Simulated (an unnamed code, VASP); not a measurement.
# Sr2Si (Pnma) in two plane-wave programs, part 2 of 2

Aim: how closely do two programs agree when they are given the same cell, functional and k mesh? The cell is taken from a series of runs on this material, whose earlier steps may have relaxed, scaled, displaced or heated it; both programs get it as it stands.

VASP 6.6.1 and the unnamed code.

So far: Set-up; VASP: relaxation of cell and atoms, PBE.

## (3) the unnamed code: relaxation of cell and atoms, PBE

Level of this step: the unnamed code beside VASP: Kohn-Sham DFT, plane waves, PBE (unnamed code).

The unnamed code runs on its default PAW (the set named soft_2) files.

The same cell, functional, mesh and smearing now go to the unnamed code.

Contents of input.yaml:

```yaml
crystal:
  lattice:
    - [8.1074922, 0.0, 0.0]
    - [0.0, 5.1525517, 0.0]
    - [0.0, 0.0, 9.5940174]
  atoms:
    - { symbol: Sr, position: [0.98185565, 0.75, 0.82551532] }
    - { symbol: Sr, position: [0.01814435, 0.25, 0.17448468] }
    - { symbol: Sr, position: [0.48185565, 0.75, 0.67448468] }
    - { symbol: Sr, position: [0.51814435, 0.25, 0.32551532] }
    - { symbol: Sr, position: [0.65143084, 0.25, 0.92167695] }
    - { symbol: Sr, position: [0.34856916, 0.75, 0.07832305] }
    - { symbol: Sr, position: [0.15143084, 0.25, 0.57832305] }
    - { symbol: Sr, position: [0.84856916, 0.75, 0.42167695] }
    - { symbol: Si, position: [0.25276078, 0.25, 0.89837491] }
    - { symbol: Si, position: [0.74723922, 0.75, 0.10162509] }
    - { symbol: Si, position: [0.75276078, 0.25, 0.60162509] }
    - { symbol: Si, position: [0.24723922, 0.75, 0.39837491] }
basis:
  ecutwfc: 420
  xc_grid: 2
hamiltonian:
  xc: pbe
kpoints:
  mp_grid: { grid: [4, 5, 3] }
scf:
  occupations: { method: fermi_dirac, width: 0.01 }
  max_iter: 150
output:
  forces: true
  stress: true
relax:
  f_tol: 0.01
  max_steps: 60
  cell: {}
checkpoint:
  write: "../pbe.run"
  compress: false
  write_wavefunctions: false
  write_every: 100000
```

Started as:

```sh
> dft run input.yaml --threads 1 --pin off --max-ram 2355MiB --backend cpu --events-out ev --progress --plain --runs-dir out
```

Numbers of over 12 decimals in the logs are rounded to 6 here.

Output:

```text
Engine: dft, x86_64-unknown-linux-gnu
Pseudopotentials: kind: paw
Pseudopotential: Sr, paw, valence charge 10, recommended cutoff 420 eV (normal), Sr.paw
Pseudopotential: Si, paw, valence charge 4, recommended cutoff 420 eV (normal), Si.paw
Functional definition: PBE
  parameter kappa = 0.804
  parameter beta = 0.066725
  exchange = pbe_x(kappa = kappa, mu = beta*pi^2/3)
  correlation = pbe_c(beta = beta)
Crystal: 12 atoms, lattice volume = 400.783 Å³
Basis set: ecut = 420 eV, 7803 PW (Γ), exchange–correlation on 120×72×144 points (8 copies of the dense FFT grid, shifted against one another)
Bands: 60, of which v1, the nominal top of the filled ones, is band 48 counted from 1 (47 counted from 0)
Symmetry: 8 space group operations
Space group: Pnma (ITA 62), of the structure as read, at distance tolerance 7.4e-5 Å
k-points: 18 of 60
Non-local potential: Sr, projectors of the file, l = 0: 3, l = 1: 2, l = 2: 2
Non-local potential: Si, projectors of the file, l = 0: 2, l = 1: 2, l = 2: 2
PAW form: soft (Blöchl's): semilocal exchange-correlation on the pseudo side does not see the compensation charge
PAW one-centre angular grid: Sr, 110 points (default); XC on 64 Gauss nodes
PAW one-centre angular grid: Si, 110 points (default); XC on 64 Gauss nodes
Initial density: superposition of atomic densities (neutral atoms: chi_scale 0, normalization atom), corrected by the library's trained network
Initial wavefunctions: pseudopotential atomic-orbital guess
Functional: x = pbe(κ = 0.804, μ = 0.219515), c = pbe(β = 0.066725)
SCF iter   1: F=—  HF=-30901.445666 eV  |F-HF|=—  |Δ(HF+E_count)|=         —  Δρ=1.27e-3  dr2=9.15e-3  ethr=1.77e-3  ⟨swp⟩=13.7  Hψ=6448  notcnv=0  defer=3
preconditioner: auto → Resta (q_TF=auto, 2.150 Å⁻¹)  ε∞=7.9  [insulator: Δε(μ)=0.354 eV  Ē_g=4.004 eV  σ=0.010 eV  W_gap=1.00  n_scr=72 (ndim 8)  ℏωp=10.5 eV  f_vac=0.000  D(μ)=0.00/eV (n_scr^D=0)  ε∞_Penn≈7.9]
SCF iter   2: F=—  HF=-30901.450432 eV  |F-HF|=—  |Δ(HF+E_count)|=   4.77e-3  Δρ=7.84e-4  dr2=3.55e-3  ethr=9.53e-6  ⟨swp⟩=3.3  Hψ=2138  notcnv=0  defer=84
SCF iter   3: F=—  HF=-30901.451254 eV  |F-HF|=—  |Δ(HF+E_count)|=   8.21e-4  Δρ=1.60e-4  dr2=1.36e-4  ethr=3.70e-6  ⟨swp⟩=2.0  Hψ=1416  notcnv=0  defer=84
SCF iter   4: F=—  HF=-30901.451244 eV  |F-HF|=—  |Δ(HF+E_count)|=   9.77e-6  Δρ=6.45e-5  dr2=2.19e-5  ethr=1.41e-7  ⟨swp⟩=2.1  Hψ=1791  notcnv=0  defer=84
SCF iter   5: F=—  HF=-30901.451329 eV  |F-HF|=—  |Δ(HF+E_count)|=   8.49e-5  Δρ=1.35e-5  dr2=6.61e-7  ethr=2.29e-8  ⟨swp⟩=2.0  Hψ=1716  notcnv=0  defer=84
SCF iter   6: F=-30901.451329 eV  HF=-30901.451329 eV  |F-HF|=6.66e-10  |Δ(HF+E_count)|=   1.82e-7  Δρ=4.48e-6  dr2=6.18e-8  ethr=1.04e-10  ⟨swp⟩=5.4  Hψ=4042  notcnv=0
SCF 1 converged in 6 iterations: F = -30901.451329 eV  dr2 = 6.18e-8
  greatest PAW one-centre occupation: 0.987 electrons in one spin orbital (limit 2), on the Sr atom at site 7 (counted from 0), in its partial waves of l = 0
relax step   1: F+E_penalty+E_count = -30901.45132901 eV  Δ(F+E_penalty+E_count) = +0.000e0 eV  max|allowed force component| = 2.170e-2 eV/Å  Δτ_max = 0.0000 Å  P = +0.042 GPa  Ω = 400.783 Å³  (6 SCF iters, dr2 threshold 1.00e-7 eV, accepted)
[...]
relax step   2: F+E_penalty+E_count = -30901.45207831 eV  Δ(F+E_penalty+E_count) = -7.493e-4 eV  max|allowed force component| = 6.560e-3 eV/Å  Δτ_max = 0.0109 Å  P = +0.029 GPa  Ω = 401.326 Å³  energy of the carried Pulay correction = -2.134e-5 eV  (5 SCF iters, dr2 threshold 2.94e-8 eV, accepted)
[...]
relax step   3: F+E_penalty+E_count = -30901.45219774 eV  Δ(F+E_penalty+E_count) = -1.194e-4 eV  max|allowed force component| = 2.313e-3 eV/Å  Δτ_max = 0.0024 Å  P = -0.001 GPa  Ω = 401.744 Å³  energy of the carried Pulay correction = -3.776e-5 eV  (5 SCF iters, dr2 threshold 8.69e-9 eV, accepted)
[...]
relax step   4: F+E_penalty+E_count = -30901.45224152 eV  Δ(F+E_penalty+E_count) = -4.378e-5 eV  max|allowed force component| = 2.314e-3 eV/Å  Δτ_max = 0.0000 Å  P = -0.001 GPa  Ω = 401.744 Å³  stress off target by 5.94e-3 GPa  SCF on the basis re-selected at this cell (its energy is not comparable with the rows above)  (4 SCF iters)
basis re-selected at this cell: Δ(F+E_penalty+E_count) = -4.378e-5 eV, ΔP = +0.000 GPa vs the last step (what re-selecting the basis moved, of the pressure what is left beyond the Pulay correction that the steps carried, after the strain that the cell walked since its last selection, with what the two solves' SCF thresholds leave and, on support functions, any second-order correction that the steps lacked; it is no m [...]
SCF converged after 4 iterations
Free energy (F): -30901.452242 eV
Harris-Foulkes:  -30901.452242 eV  (|F-HF|=7.28e-12)
Internal energy: -30901.452242 eV  (E = F + TS)
E sigma→0 (E₀):  -30901.452242 eV
Fermi energy:    6.791555 eV
--- Per-component energies (eV) ---
  E_band       = -842.769438
  E_kinetic    = 2108.896232
  E_local      = -5583.681233  (includes V_loc(G=0)·N_el)
  E_nonlocal   = 1719.478907
  E_hartree    = 1360.858536
  E_xc         = -1601.417559
  E_vxc        = -1475.540941  (∫ρ·V_xc dr)
  E_paw        = -23607.083298  (= ΣΔE_a)
  E_vpaw       = -333.639438  (= ΣTr[D̂ρ^β])
  E_aug_tail   = 0.000018  (compensation charges beyond the density's cutoff)
  E_ewald      = -5298.503844
  E_smearing   = -0.000000  (= −TS)
  E_closure    = 0.000000  (closes the sum)
  Σ components = -30901.452242   (vs F -30901.452242, Δ=0.00e0)
--- Forces (eV/Å), atoms counted from 1 ---
  atom   1  Sr     0.00146964     0.00000000     0.00110619
  atom   2  Sr    -0.00146964    -0.00000000    -0.00110619
  atom   3  Sr     0.00146964     0.00000000    -0.00110619
  atom   4  Sr    -0.00146964    -0.00000000     0.00110619
  atom   5  Sr    -0.00001589     0.00000000    -0.00231392
  atom   6  Sr     0.00001589     0.00000000     0.00231392
  atom   7  Sr    -0.00001589     0.00000000     0.00231392
  atom   8  Sr     0.00001589     0.00000000    -0.00231392
  atom   9  Si     0.00147490     0.00000000    -0.00108377
  atom  10  Si    -0.00147490     0.00000000     0.00108377
  atom  11  Si     0.00147490    -0.00000000     0.00108377
  atom  12  Si    -0.00147490     0.00000000    -0.00108377
  max |Σ_I F_I| component: 8.67e-19 eV/Å
--- Stress (GPa, compression-positive) ---
       -0.001424       0.000000       0.000000
        0.000000      -0.005935       0.000000
        0.000000       0.000000       0.004954
  P = ⅓ Tr σ = -0.0008 GPa (-0.008 kbar)
--- Relaxed structure (3 steps of the walk, 3 accepted, 1 SCFs on fresh bases) ---
  F+E_penalty+E_count = -30901.45224152 eV   max|allowed force component| = 2.314e-3 eV/Å   (the final SCF, on the basis selected at the relaxed cell)
  cell:  # Å, volume = 401.7436 Å³
    - [8.123392, 0.0, 0.0]
    - [0.0, 5.150350, 0.0]
    - [0.0, 0.0, 9.602290]
  atoms:
    - { symbol: Sr, position: [0.981264, 0.750000, 0.826637] }
    - { symbol: Sr, position: [0.018736, 0.250000, 0.173363] }
    - { symbol: Sr, position: [0.481264, 0.750000, 0.673363] }
    - { symbol: Sr, position: [0.518736, 0.250000, 0.326637] }
    - { symbol: Sr, position: [0.650570, 0.250000, 0.922259] }
    - { symbol: Sr, position: [0.349430, 0.750000, 0.077741] }
    - { symbol: Sr, position: [0.150570, 0.250000, 0.577741] }
    - { symbol: Sr, position: [0.849430, 0.750000, 0.422259] }
    - { symbol: Si, position: [0.252344, 0.250000, 0.897738] }
    - { symbol: Si, position: [0.747656, 0.750000, 0.102262] }
    - { symbol: Si, position: [0.752344, 0.250000, 0.602262] }
    - { symbol: Si, position: [0.247656, 0.750000, 0.397738] }
```

Run time: 82 s. Hardware: 1 thread of Intel Xeon Platinum 8259CL at 2.50GHz (Skylake/Cascade Lake), shared host; peak memory 0.74 GiB.

In the SCF lines HF is the Harris–Foulkes energy and dr2 the Hartree energy of the density residual, in eV; the loop may stop once dr2 is under the threshold and the program's other checks hold. Hψ counts applications of the Hamiltonian.

## (4) Differences

Known differences besides the potentials themselves: the cutoff is 420 eV in the unnamed code and 500 eV in VASP; the unnamed code adds a Pulay correction to the stress that steers its cell, VASP none. Total energies have different zeros and are not compared.

Both answers:

| quantity | unnamed code | VASP | difference |
| --- | --- | --- | --- |
| volume (Å³) | 401.74 | 402.61 | -0.22 % |
| edge a after relaxation, in the typed setting (Å) | 8.123 | 8.127 | -0.05 % |
| edge b after relaxation, in the typed setting (Å) | 5.150 | 5.154 | -0.08 % |
| edge c after relaxation, in the typed setting (Å) | 9.602 | 9.611 | -0.09 % |

## (5) Results

```json
{
  "difference in volume (relaxation of cell and atoms, PBE)": "-0.22 %"
}
```

**Reading.** The difference in volume is -0.22 % (relaxation of cell and atoms, PBE), within the 1.2 % picked in this series as the mark of a large difference, as far as the stopping tolerances let one tell. How closely two codes agree says nothing of how well the functional describes the real material.

[Lines on the potential files, build, host, timing and source positions are cut from VASP's logs without a mark.]

[Logs are printed without paths, hosts, clocks, repeated set-up lines and the standing remarks that a program may print on its own settings, such as how far it seeks lower states.]

[Hosts, paths, dates, database ids (printed as entryN), source tags and the programs' standing remarks are cut or masked in the printed files.]

[VASP runs that did not converge can be left out without a line of their own.]
